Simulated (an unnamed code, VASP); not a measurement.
## Cross-check of Li2Se between VASP and the unnamed code

Aim: how closely do two programs agree when they are given the same cell, functional and k mesh? The cell is taken from a series of VASP runs on this material, whose earlier steps may have relaxed, scaled or displaced it; both programs get it as it stands.

Main program and level: unnamed code; plane waves, with VASP 6.6.1 beside it; relaxation of cell and atoms at LDA and relaxation of cell and atoms at PBE.

## Step 1: The structure

The structure is cubic, space group Fm-3m (No. 225). The conventional cell has a = 5.846 Å, b = 5.846 Å, c = 5.846 Å, α = 90.00°, β = 90.00°, γ = 90.00°. Nearest to Se lie 8 Li at 2.53 Å. Nearest to Li lie 4 Se at 2.53 Å. Farther neighbours and most contacts between anions are not listed.

Coordinates:

```cif
data_structure
_symmetry_space_group_name_H-M 'P 1'
_symmetry_Int_Tables_number 1
_cell_length_a 4.1335
_cell_length_b 4.1335
_cell_length_c 4.1335
_cell_angle_alpha 60.000
_cell_angle_beta 60.000
_cell_angle_gamma 60.000
_cell_volume 49.94
loop_
_atom_site_label
_atom_site_type_symbol
_atom_site_fract_x
_atom_site_fract_y
_atom_site_fract_z
_atom_site_occupancy
Se1 Se 0.00000 0.00000 0.00000 1
Li2 Li 0.75000 0.75000 0.75000 1
Li3 Li 0.25000 0.25000 0.25000 1
```

## Step 2: unnamed code: relaxation of cell and atoms, LDA

The unnamed code runs on its default PAW (the set named soft_2) files.

The relaxed volume is the usual yardstick between codes: its relative difference is about their pressure difference at one cell divided by the bulk modulus.

input.yaml

```yaml
crystal:
  lattice:
    - [0.0, 2.9228609584, 2.9228609584]
    - [2.9228609584, 0.0, 2.9228609584]
    - [2.9228609584, 2.9228609584, 0.0]
  atoms:
    - { symbol: Se, position: [0.0, 0.0, 0.0] }
    - { symbol: Li, position: [0.75, 0.75, 0.75] }
    - { symbol: Li, position: [0.25, 0.25, 0.25] }
hamiltonian:
  xc: lda
  pseudopotentials: { kind: paw }
kpoints:
  mp_grid: { grid: [6, 6, 6] }
scf:
  occupations: { method: gaussian, width: 0.03 }
relax:
  f_tol: 0.01
  max_steps: 60
  cell: { stress_tol: 0.05 }
output:
  forces: true
  stress: true
```

Run with:

```console
> dft run input.yaml --threads 4 --pin off --max-ram 9216MiB --backend cpu --events-out ev --progress --plain --runs-dir out
```

Numbers of over 12 decimals in the logs are rounded to 6 here.

The program printed:

```text
Engine: dft, x86_64-unknown-linux-gnu
Pseudopotentials: kind: paw
Pseudopotential: Se, paw, valence charge 16, recommended cutoff 420 eV (normal), Se.paw
Pseudopotential: Li, paw, valence charge 3, recommended cutoff 420 eV (normal), Li.paw
Functional definition: SPW92
  exchange = slater_x
  correlation = pw_c
Crystal: 3 atoms, lattice volume = 49.941 Å³
Basis set: ecut = 420 eV, 941 PW (Γ)
Bands: 15, of which v1, the nominal top of the filled ones, is band 11 counted from 1 (10 counted from 0)
Symmetry: 48 space group operations
Space group: Fm-3m (ITA 225), of the structure as read, at distance tolerance 3.7e-5 Å
k-points: 16 of 216
Non-local potential: Se, projectors of the file, l = 0: 2, l = 1: 2, l = 2: 3, l = 3: 1
Non-local potential: Li, projectors of the file, l = 0: 3, l = 1: 2, l = 2: 1
PAW form: soft (Blöchl's): semilocal exchange-correlation on the pseudo side does not see the compensation charge
PAW frozen core: Se, regenerated for the run's functional, and the local potential with it (the file was generated under x = pbe(κ = 0.804, μ = 0.219515), c = pbe(β = 0.066725))
PAW one-centre angular grid: Se, 590 points (default); XC on 64 Gauss nodes
PAW one-centre angular grid: Li, 110 points (default); XC on 64 Gauss nodes
Initial density: superposition of atomic densities (neutral atoms: chi_scale 0, normalization atom), corrected by the library's trained network
Initial wavefunctions: pseudopotential atomic-orbital guess
Functional: x = slater, c = lda
SCF iter   1: F=—  HF=-5790.475282 eV  |F-HF|=—  |Δ(HF+E_count)|=         —  Δρ=5.58e-3  dr2=5.27e-3  ethr=1.77e-3  ⟨swp⟩=5.6  Hψ=1107  notcnv=0
preconditioner: auto → none  [insulator: Δε(μ)=2.756 eV  Ē_g=10.673 eV  σ=0.030 eV  W_gap=1.00  n_scr=14 (ndim 8)  ℏωp=14.9 eV  f_vac=0.039  D(μ)=0.00/eV (n_scr^D=0)  ε∞_Penn≈2.9]
SCF iter   2: F=—  HF=-5790.466115 eV  |F-HF|=—  |Δ(HF+E_count)|=   9.17e-3  Δρ=2.31e-3  dr2=9.93e-4  ethr=2.39e-5  ⟨swp⟩=2.0  Hψ=527  notcnv=0
SCF iter   3: F=—  HF=-5790.464651 eV  |F-HF|=—  |Δ(HF+E_count)|=   1.46e-3  Δρ=4.96e-4  dr2=1.29e-4  ethr=4.51e-6  ⟨swp⟩=2.0  Hψ=463  notcnv=0
SCF iter   4: F=—  HF=-5790.464577 eV  |F-HF|=—  |Δ(HF+E_count)|=   7.37e-5  Δρ=1.20e-4  dr2=5.03e-6  ethr=5.87e-7  ⟨swp⟩=2.0  Hψ=416  notcnv=0
SCF iter   5: F=—  HF=-5790.464575 eV  |F-HF|=—  |Δ(HF+E_count)|=   2.28e-6  Δρ=1.29e-5  dr2=7.29e-8  ethr=2.29e-8  ⟨swp⟩=2.0  Hψ=414  notcnv=0
SCF iter   6: F=-5790.464575 eV  HF=-5790.464575 eV  |F-HF|=1.54e-8  |Δ(HF+E_count)|=   6.17e-8  Δρ=2.11e-6  dr2=1.49e-9  ethr=3.31e-10  ⟨swp⟩=3.9  Hψ=764  notcnv=0
SCF 1 converged in 6 iterations: F = -5790.464575 eV  dr2 = 1.49e-9
  greatest PAW one-centre occupation: 1.000 electrons in one spin orbital (limit 2), on the Li atom at site 2 (counted from 0), in its partial waves of l = 0
relax step   1: F+E_penalty+E_count = -5790.46457475 eV  Δ(F+E_penalty+E_count) = +0.000e0 eV  max|allowed force component| = 1.234e-17 eV/Å  Δτ_max = 0.0000 Å  P = +0.076 GPa  Ω = 49.941 Å³  (6 SCF iters, dr2 threshold 1.00e-7 eV, accepted)
[...]
relax step   2: F+E_penalty+E_count = -5790.46458934 eV  Δ(F+E_penalty+E_count) = -1.459e-5 eV  max|allowed force component| = 4.163e-17 eV/Å  Δτ_max = 0.0000 Å  P = +0.016 GPa  Ω = 50.017 Å³  energy of the carried Pulay correction = -7.431e-6 eV  (3 SCF iters, dr2 threshold 1.43e-8 eV, accepted)
[...]
relax step   3: F+E_penalty+E_count = -5790.46459336 eV  Δ(F+E_penalty+E_count) = -4.018e-6 eV  max|allowed force component| = 4.626e-17 eV/Å  Δτ_max = 0.0000 Å  P = +0.016 GPa  Ω = 50.017 Å³  stress off target by 1.64e-2 GPa  SCF on the basis re-selected at this cell (its energy is not comparable with the rows above)  (3 SCF iters)
basis re-selected at this cell: Δ(F+E_penalty+E_count) = -4.018e-6 eV, ΔP = +0.000 GPa vs the last step (what re-selecting the basis moved, of the pressure what is left beyond the Pulay correction that the steps carried, after the strain that the cell walked since its last selection, with what the two solves' SCF thresholds leave and, on support functions, any second-order correction that the steps lacked; it is no m [...]
SCF converged after 3 iterations
Free energy (F): -5790.464593 eV
Harris-Foulkes:  -5790.464593 eV  (|F-HF|=1.00e-11)
Internal energy: -5790.464593 eV  (E = F + TS)
E sigma→0 (E₀):  -5790.464593 eV
Fermi energy:    5.207915 eV
--- Per-component energies (eV) ---
  E_band       = -580.193636
  E_kinetic    = 166.248485
  E_local      = -2951.645450  (includes V_loc(G=0)·N_el)
  E_nonlocal   = -656.040106
  E_hartree    = 1399.111976
  E_xc         = -126.779127
  E_vxc        = -128.737261  (∫ρ·V_xc dr)
  E_paw        = -1863.430368  (= ΣΔE_a)
  E_vpaw       = 191.757277  (= ΣTr[D̂ρ^β])
  E_aug_tail   = -0.000493  (compensation charges beyond the density's cutoff)
  E_ewald      = -1760.146872
  E_core_change = 2.217362  (= ΣΔE_core)
  E_smearing   = -0.000000  (= −TS)
  E_closure    = -0.000000  (closes the sum)
  Σ components = -5790.464593   (vs F -5790.464593, Δ=0.00e0)
--- Forces (eV/Å), atoms counted from 1 ---
  atom   1  Se     0.00000000     0.00000000    -0.00000000
  atom   2  Li    -0.00000000    -0.00000000    -0.00000000
  atom   3  Li     0.00000000     0.00000000     0.00000000
  max |Σ_I F_I| component: 1.39e-17 eV/Å
--- Stress (GPa, compression-positive) ---
        0.016397      -0.000000      -0.000000
       -0.000000       0.016397      -0.000000
       -0.000000      -0.000000       0.016397
  P = ⅓ Tr σ = 0.0164 GPa (0.164 kbar)
--- Relaxed structure (2 steps of the walk, 2 accepted, 1 SCFs on fresh bases) ---
  F+E_penalty+E_count = -5790.46459336 eV   max|allowed force component| = 4.626e-17 eV/Å   (the final SCF, on the basis selected at the relaxed cell)
  cell:  # Å, volume = 50.0173 Å³
    - [0, 2.924355, 2.924355]
    - [2.924355, 0, 2.924355]
    - [2.924355, 2.924355, 0]
  atoms:
    - { symbol: Se, position: [0, 0, 0] }
    - { symbol: Li, position: [0.750000, 0.750000, 0.750000] }
    - { symbol: Li, position: [0.25, 0.25, 0.25] }
```

Wall time 0.75 s (4 threads of AMD EPYC 7B13 (Zen 3), shared host); peak memory 0.38 GiB; 1.9 s of CPU time.

## Step 3: VASP: relaxation of cell and atoms, LDA

The same cell, functional (in two slightly different forms), mesh and smearing now go to VASP, with its own data sets and cutoff.

Lines of VASP's logs that name or quote its potential files are left out.

INCAR

```
SYSTEM = Li2Se
PREC = Accurate
ENCUT = 650
EDIFF = 1E-06
NELM = 100
ISMEAR = 0
SIGMA = 0.03
LREAL = .FALSE.
ALGO = Normal
GGA = CA
NBANDS = 12
LORBIT = 11
LWAVE = .FALSE.
LCHARG = .FALSE.
KPAR = 4
IBRION = 2
NSW = 50
ISIF = 3
EDIFFG = -0.006
```

POSCAR

```
Li2Se
1.0
    0.0000000000      2.9228609584      2.9228609584
    2.9228609584      0.0000000000      2.9228609584
    2.9228609584      2.9228609584      0.0000000000
Se Li
1 2
Direct
    0.0000000000      0.0000000000      0.0000000000
    0.7500000000      0.7500000000      0.7500000000
    0.2500000000      0.2500000000      0.2500000000
```

KPOINTS

```
Automatic mesh
0
Gamma
6 6 6
0 0 0
```

Potentials, in the order of the species: Se and Li_sv (LDA family, release 64).

Run with:

```console
> mpirun -np 4 vasp_std
```

The program printed:

```text
[banner, memory and clock lines left out]
running    4 mpi-ranks, on    1 nodes
 distrk:  each k-point on    1 cores,    4 groups
 distr:  one band on    1 cores,    1 groups

 POSCAR found type information on POSCAR SeLi
 POSCAR found :  2 types and       3 ions
 LDA part: xc-table for (Slater(with rela. corr.)+CA(PZ))
 , standard interpolation
 POSCAR, INCAR and KPOINTS ok, starting setup
 FFT: planning ... GRIDC
 FFT: planning ... GRID_SOFT
 FFT: planning ... GRID
 WAVECAR not read
 entering main loop
       N       E                     dE             d eps       ncg     rms          rms(c)
DAV:   1     0.431972081138E+02    0.43197E+02   -0.63610E+03   384   0.114E+03
DAV:   2    -0.535800283933E+01   -0.48555E+02   -0.46205E+02   460   0.202E+02
DAV:   3    -0.121802183177E+02   -0.68222E+01   -0.67763E+01   700   0.494E+01
DAV:   4    -0.124048737333E+02   -0.22466E+00   -0.22445E+00   520   0.110E+01
DAV:   5    -0.124078685423E+02   -0.29948E-02   -0.29947E-02   588   0.125E+00    0.286E+00
DAV:   6    -0.122122244884E+02    0.19564E+00   -0.23904E-01   444   0.203E+00    0.174E+00
DAV:   7    -0.121793034732E+02    0.32921E-01   -0.10584E-01   528   0.143E+00    0.727E-01
DAV:   8    -0.121787535749E+02    0.54990E-03   -0.13194E-02   496   0.710E-01    0.255E-01
DAV:   9    -0.121785829296E+02    0.17065E-03   -0.53453E-04   512   0.128E-01    0.143E-01
DAV:  10    -0.121786229026E+02   -0.39973E-04   -0.11111E-04   420   0.658E-02    0.577E-02
DAV:  11    -0.121786219184E+02    0.98414E-06   -0.11253E-05   540   0.252E-02    0.257E-02
DAV:  12    -0.121786216333E+02    0.28513E-06   -0.30723E-06   448   0.998E-03
   1 F= -.12178622E+02 E0= -.12178622E+02  d E =-.121786E+02
 curvature:   0.00 expect dE= 0.000E+00 dE for cont linesearch  0.000E+00
 trial: gam= 0.00000 g(F)=  0.406E-49 g(S)=  0.465E-05 ort = 0.000E+00 (trialstep = 0.100E+01)
 search vector abs. value=  0.465E-05
 reached required accuracy - stopping structural energy minimisation
```

From OUTCAR (step 3):

```text
ion  position               nearest neighbor table
   1  0.000  0.000  0.000-   2 2.53   2 2.53   2 2.53   2 2.53   3 2.53   3 2.53   3 2.53   3 2.53

  LATTYP: Found a face centered cubic cell.
 ALAT       =     5.8457219168

 Subroutine GETGRP returns: Found 48 space group operations
 (whereof 48 operations were pure point group operations)

The static configuration has the point symmetry O_h .

 Found     16 irreducible k-points:

   k-points           NKPTS =     16   k-points in BZ     NKDIM =     16   number of bands    NBANDS=     12

   dimension x,y,z NGX =    36 NGY =   36 NGZ =   36
   dimension x,y,z NGXF=    72 NGYF=   72 NGZF=   72

   ENCUT  =  650.0 eV  47.77 Ry    6.91 a.u.   8.59  8.59  8.59*2*pi/ulx,y,z

   NELECT =      12.0000    total number of electrons

 k-points in reciprocal lattice and weights: Automatic mesh
   0.00000000  0.00000000  0.00000000       0.005
   0.16666667  0.00000000  0.00000000       0.037
   0.33333333  0.00000000  0.00000000       0.037
   0.50000000  0.00000000  0.00000000       0.019
   0.16666667  0.16666667  0.00000000       0.028
   0.33333333  0.16666667  0.00000000       0.111
   0.50000000  0.16666667  0.00000000       0.111
  -0.33333333  0.16666667  0.00000000       0.111
  -0.16666667  0.16666667  0.00000000       0.056
[...]
-0.33333333  0.33333333  0.16666667       0.111
  -0.33333333  0.50000000  0.16666667       0.056

 average (electrostatic) potential at core
       1 -61.0012       2 -64.9593       3 -64.9593

 E-fermi :   1.6850

 k-point     1 :       0.0000    0.0000    0.0000
  band No.  band energies     occupation
    ...
      2     -42.1085      2.00000
      3     -10.1726      2.00000
      4       1.4673      2.00000
      5       1.4673      2.00000
      6       1.4673      2.00000
      7       5.0281      0.00000
      8       6.9649      0.00000
      9       6.9649      0.00000
     10       6.9649      0.00000
     11      12.2791      0.00000
    ...

 k-point     2 :       0.1667    0.0000    0.0000
  band No.  band energies     occupation
    ...
      2     -42.1107      2.00000
      3     -10.0773      2.00000
      4       0.3284      2.00000
      5       1.2879      2.00000
      6       1.2879      2.00000
      7       5.7505      0.00000
      8       7.3600      0.00000
      9       7.3600      0.00000
     10       7.7495      0.00000
     11      10.6649      0.00000
    ...

 k-point     3 :       0.3333    0.0000    0.0000
  band No.  band energies     occupation
    ...
      2     -42.1172      2.00000
      3      -9.8681      2.00000
      4      -1.1577      2.00000
      5       0.9901      2.00000
      6       0.9901      2.00000
      7       6.4694      0.00000
      8       7.5030      0.00000
      9       7.5030      0.00000
     10       9.0910      0.00000
     11      11.1872      0.00000
    ...

  Total        0.0098145      0.0098145      0.0098145      0.0000000     -0.0000000     -0.0000000
  in kB        0.3148652      0.3148652      0.3148652      0.0000000     -0.0000000     -0.0000000
  external PRESSURE =       0.3148652 kB  Pullay stress =       0.0000000 kB

  energy-cutoff  :      650.00
  volume of cell :       49.94
      direct lattice vectors                 reciprocal lattice vectors
     0.000000000  2.922860958  2.922860958    -0.171065270  0.171065270  0.171065270
     2.922860958  0.000000000  2.922860958     0.171065270 -0.171065270  0.171065270
     2.922860958  2.922860958  0.000000000     0.171065270  0.171065270 -0.171065270

 POSITION                                       TOTAL-FORCE (eV/Angst)
 -----------------------------------------------------------------------------------
      0.00000      0.00000      0.00000        -0.000000      0.000000     -0.000000
      4.38429      4.38429      4.38429        -0.000000      0.000000     -0.000000
      1.46143      1.46143      1.46143         0.000000     -0.000000      0.000000
 -----------------------------------------------------------------------------------
    total drift:                                0.000000      0.000000      0.000000

  FREE ENERGIE OF THE ION-ELECTRON SYSTEM (eV)
  ---------------------------------------------------
  free  energy   TOTEN  =       -12.1786216333 eV

  energy  without entropy=      -12.1786216333  energy(sigma->0) =      -12.17862163

 reached required accuracy - stopping structural energy minimisation

 total charge
# of ion       s       p       d       tot
------------------------------------------
    1        1.425   2.527   0.005   3.956
    2        2.022   0.077   0.000   2.099
    3        2.022   0.077   0.000   2.099
--------------------------------------------------
tot          5.469   2.681   0.005   8.155

[... 3 further parts left out ...]
```

## Step 4: Comparison

Known differences besides the potentials themselves: the two LDA forms differ slightly; both relaxations stop at a tolerance, which leaves soft axes loose, and VASP keeps its plane-wave basis; the data sets hold 22 valence electrons in the unnamed code (default PAW (the set named soft_2) files) and 12 in VASP; the cutoff is 420 eV in the unnamed code and 650 eV in VASP; VASP's log shows a relativistic correction to its local exchange, the unnamed code's none; the unnamed code adds a Pulay correction to the stress that steers its cell, VASP none. Total energies have different zeros and are not compared.

Both answers:

| quantity | unnamed code | VASP | difference |
| --- | --- | --- | --- |
| volume (Å³) | 50.02 | 49.94 | +0.15 % |
| edge a after relaxation, in the typed setting (Å) | 4.136 | 4.133 | +0.05 % |

The walks stopped with 0.02 GPa left in the unnamed code and 0.03 GPa in VASP; each walk ends within a tolerance, so the volume difference is uncertain by about these residues over the bulk modulus, most in soft cells.

(Part 1 of 2 ends here.)

[Lines on the potential files, build, host, timing and source positions are cut from VASP's logs without a mark.]

[Logs are printed without paths, hosts, clocks, repeated set-up lines and the standing remarks that a program may print on its own settings, such as how far it seeks lower states.]

[Hosts, paths, dates, database ids (printed as entryN), source tags and the programs' standing remarks are cut or masked in the printed files.]
